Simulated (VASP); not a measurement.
# YCo3B2 (P6/mmm) in VASP: electric field gradients with PBE

Aim: the electric field gradients of YCo3B2 with PBE.

Everything below comes from runs of VASP 6.6.1. Logs are shortened: lines on timing, memory, paths and dates and some standing lists are left out, and cuts for length are marked.

**1. The structure**

It takes space group P6/mmm (No. 191, hexagonal). Conventional cell: a = 5.033 Å, b = 5.033 Å, c = 3.038 Å, α = 90.00°, β = 90.00°, γ = 120.00°. Around Y (site symmetry 6/mmm) lie 6 B at 2.91 Å and 12 Co at 2.94 Å and 2 Y at 3.04 Å. Co (site symmetry mmm) is surrounded by 4 B at 2.10 Å. Around B (site symmetry -6m2) lie 6 Co at 2.10 Å.

**2. Electric field gradients, PBE, collinear spin, typed start**

The input, INCAR:

```
PREC = Accurate ; ENCUT = 520
EDIFF = 1E-8 ; ISMEAR = 0
SIGMA = 0.1 ; LREAL = F
LASPH = T ; NELM = 150
ALGO = Normal ; ISIF = 2
LWAVE = F ; LCHARG = F
ISPIN = 2 ; MAGMOM = 0 2.5 2.5 2.5 0 0
LORBIT = 11 ; LMAXMIX = 4
GGA = PE ; LEFG = T
NBANDS = 35
```

The input, KPOINTS:

```
Automatic mesh
0
Gamma
  6 6 8
```

The input, POSCAR:

```
YCo3B2
1.0
    5.0330000000      0.0000000000      0.0000000000
   -2.5165000000      4.3587060000      0.0000000000
    0.0000000000      0.0000000000      3.0380000000
Y Co B
1 3 2
Direct
    0.0000000000      0.0000000000      0.0000000000
    0.5000000000      0.0000000000      0.5000000000
    0.5000000000      0.5000000000      0.5000000000
    0.0000000000      0.5000000000      0.5000000000
    0.3333333333      0.6666666667      0.0000000000
    0.6666666667      0.3333333333      0.0000000000
```

Potentials or basis: VASP PAW PBE potentials, release 64 (Y_sv, Co, B).

Command:

```sh
$ cat potpaw_PBE.64/Y_sv/POTCAR potpaw_PBE.64/Co/POTCAR potpaw_PBE.64/B/POTCAR > POTCAR
$ mpirun -np 1 vasp_std > vasp.out
```

OUTCAR:

```text
PREC = Accurate
   ENCUT = 520
   EDIFF = 1E-8
   ISMEAR = 0
   LREAL = F
   LASPH = T
   NELM = 150
   ISIF = 2
   ISPIN = 2
   LORBIT = 11
   GGA = PE

 ion  position               nearest neighbor table
   1  0.000  0.000  0.000-   5 2.91   6 2.91   6 2.91   5 2.91   6 2.91   5 2.91   2 2.94   2 2.94
                             2 2.94   2 2.94   4 2.94   4 2.94   4 2.94   3 2.94   3 2.94   4 2.94
   2  0.500  0.000  0.500-   5 2.10   6 2.10   5 2.10   6 2.10   3 2.52   4 2.52   3 2.52   4 2.52
                             1 2.94   1 2.94   1 2.94   1 2.94
   3  0.500  0.500  0.500-   5 2.10   6 2.10   5 2.10   6 2.10   4 2.52   4 2.52   2 2.52   2 2.52
                             1 2.94   1 2.94   1 2.94   1 2.94
   4  0.000  0.500  0.500-   5 2.10   6 2.10   5 2.10   6 2.10   3 2.52   3 2.52   2 2.52   2 2.52
                             1 2.94   1 2.94   1 2.94   1 2.94
   5  0.333  0.667  0.000-   4 2.10   4 2.10   3 2.10   3 2.10   2 2.10   2 2.10   1 2.91   1 2.91
                             1 2.91
   6  0.667  0.333  0.000-   4 2.10   4 2.10   3 2.10   3 2.10   2 2.10   2 2.10   1 2.91   1 2.91
                             1 2.91

  LATTYP: Found a hexagonal cell.
 ALAT       =     5.0330000000
 C/A-ratio  =     0.6036161335

  Lattice vectors:

 A1 = (   5.0330000000,   0.0000000000,   0.0000000000)
 A2 = (  -2.5165000000,   4.3587060000,   0.0000000000)
 A3 = (   0.0000000000,   0.0000000000,   3.0380000000)

Analysis of symmetry for initial positions (statically):
=====================================================================
 Subroutine PRICEL returns:
 Original cell was already a primitive cell.

 Routine SETGRP: Setting up the symmetry group for a
 hexagonal supercell.

 Subroutine GETGRP returns: Found 24 space group operations
 (whereof 24 operations were pure point group operations)
 out of a pool of 24 trial point group operations.

The static configuration has the point symmetry D_6h.

Analysis of symmetry for dynamics (positions and initial velocities):
=====================================================================
 Subroutine PRICEL returns:
 Original cell was already a primitive cell.
[... 1983 lines left out ...]
  external PRESSURE =     -41.8890486 kB  Pullay stress =       0.0000000 kB

 VOLUME and BASIS-vectors are now :
 -----------------------------------------------------------------------------
  energy-cutoff  :      520.00
  volume of cell :       66.65
      direct lattice vectors                 reciprocal lattice vectors
     5.033000000  0.000000000  0.000000000     0.198688655  0.114712945  0.000000000
    -2.516500000  4.358706000  0.000000000     0.000000000  0.229425889  0.000000000
     0.000000000  0.000000000  3.038000000     0.000000000  0.000000000  0.329163924

 POSITION                                       TOTAL-FORCE (eV/Angst)
 -----------------------------------------------------------------------------------
      0.00000      0.00000      0.00000         0.000000      0.000000     -0.000000
      2.51650      0.00000      1.51900         0.000000      0.000000     -0.000000
      1.25825      2.17935      1.51900         0.000000      0.000000     -0.000000
     -1.25825      2.17935      1.51900         0.000000      0.000000     -0.000000
     -0.00000      2.90580      0.00000        -0.000000      0.000000      0.000000
      2.51650      1.45290      0.00000        -0.000000     -0.000000     -0.000000
 -----------------------------------------------------------------------------------
    total drift:                               -0.000000      0.000000     -0.000000

  FREE ENERGIE OF THE ION-ELECTRON SYSTEM (eV)
  ---------------------------------------------------
  free  energy   TOTEN  =       -43.9100609447 eV

  energy  without entropy=      -43.8924099418  energy(sigma->0) =      -43.90123544

 Electric field gradients (V/A^2)
---------------------------------------------------------------------
 ion       V_xx      V_yy      V_zz      V_xy      V_xz      V_yz
---------------------------------------------------------------------
   1     -59.398   -59.399   118.798    -0.000     0.000     0.000
   2     -13.940    -7.583    21.523    -0.002     0.000     0.000
   3      -9.171   -12.352    21.523    -2.755     0.000    -0.000
   4      -9.171   -12.352    21.523     2.752    -0.000    -0.000
   5       3.199     3.199    -6.399    -0.000     0.000    -0.000
   6       3.199     3.199    -6.399    -0.000     0.000     0.000
---------------------------------------------------------------------

 Electric field gradients after diagonalization (V/A^2)
 (convention: |V_zz| > |V_xx| > |V_yy|)
----------------------------------------------------------------------
 ion       V_xx      V_yy      V_zz     asymmetry (V_yy - V_xx)/ V_zz
----------------------------------------------------------------------
   1     -59.399   -59.398   118.798       0.000
   2     -13.940    -7.583    21.523       0.295
   3     -13.942    -7.580    21.523       0.296
   4     -13.940    -7.583    21.523       0.295
   5       3.199     3.199    -6.399       0.000
   6       3.199     3.199    -6.399       0.000
----------------------------------------------------------------------

           NMR quadrupolar parameters

 Cq : quadrupolar parameter    Cq=e*Q*V_zz/h
 eta: asymmetry parameters     (V_yy - V_xx)/ V_zz
 Q  : nuclear electric quadrupole moment in mb (millibarn)
----------------------------------------------------------------------
 ion       Cq(MHz)       eta       Q (mb)
----------------------------------------------------------------------
   1       0.287       0.000       1.000
   2       0.052       0.295       1.000
   3       0.052       0.296       1.000
   4       0.052       0.295       1.000
   5      -0.015       0.000       1.000
   6      -0.015       0.000       1.000
----------------------------------------------------------------------

 total charge

# of ion       s       p       d       f       tot
--------------------------------------------------
    1        2.236   6.473   1.136   0.068   9.914
    2        0.486   0.594   7.425   0.000   8.505
    3        0.486   0.594   7.425   0.000   8.505
    4        0.486   0.594   7.425   0.000   8.505
    5        0.709   1.059   0.000   0.000   1.768
    6        0.709   1.059   0.000   0.000   1.768
--------------------------------------------------
tot          5.113  10.374  23.410   0.068  38.966

 magnetization (x)

# of ion       s       p       d       f       tot
--------------------------------------------------
    1       -0.000  -0.000  -0.000  -0.000  -0.000
    2        0.000   0.000   0.000   0.000   0.000
    3        0.000   0.000   0.000   0.000   0.000
    4        0.000   0.000   0.000   0.000   0.000
    5       -0.000  -0.000   0.000   0.000  -0.000
    6       -0.000  -0.000   0.000   0.000  -0.000
--------------------------------------------------
tot         -0.000  -0.000   0.000  -0.000   0.000
```

Run time: 4.1 min. Hardware: 1 thread of Intel Xeon Platinum 8488C (Sapphire Rapids), shared host; peak memory 0.31 GiB.

Results:

| Property | Result |
| --- | --- |
| Free energy | -43.9101 eV |
| Pressure | -4.2 GPa |
| Band gap on the k mesh | none (metal or under the smearing width) |
| Net moment | 0.00 μB per cell |
| Valence electrons inside the program's atomic spheres | Y 9.91; Co 8.51; B 1.77 |

Stress tensor (GPa, compression positive):
```
-4.34  0.00  0.00
 0.00 -4.34  0.00
 0.00  0.00 -3.89
```

Electric field gradients, principal values (V/Å²):
| atom | Vxx | Vyy | Vzz |
| --- | --- | --- | --- |
| 1 Y | -59.398 | -59.399 | 118.798 |
| 2 Co | -7.583 | -13.940 | 21.523 |
| 3 Co | -7.580 | -13.942 | 21.523 |
| 4 Co | -7.583 | -13.940 | 21.523 |
| 5 B | 3.199 | 3.199 | -6.399 |
| 6 B | 3.199 | 3.199 | -6.399 |

Caveat: the starting moments collapsed, and a magnetic state may lie lower.
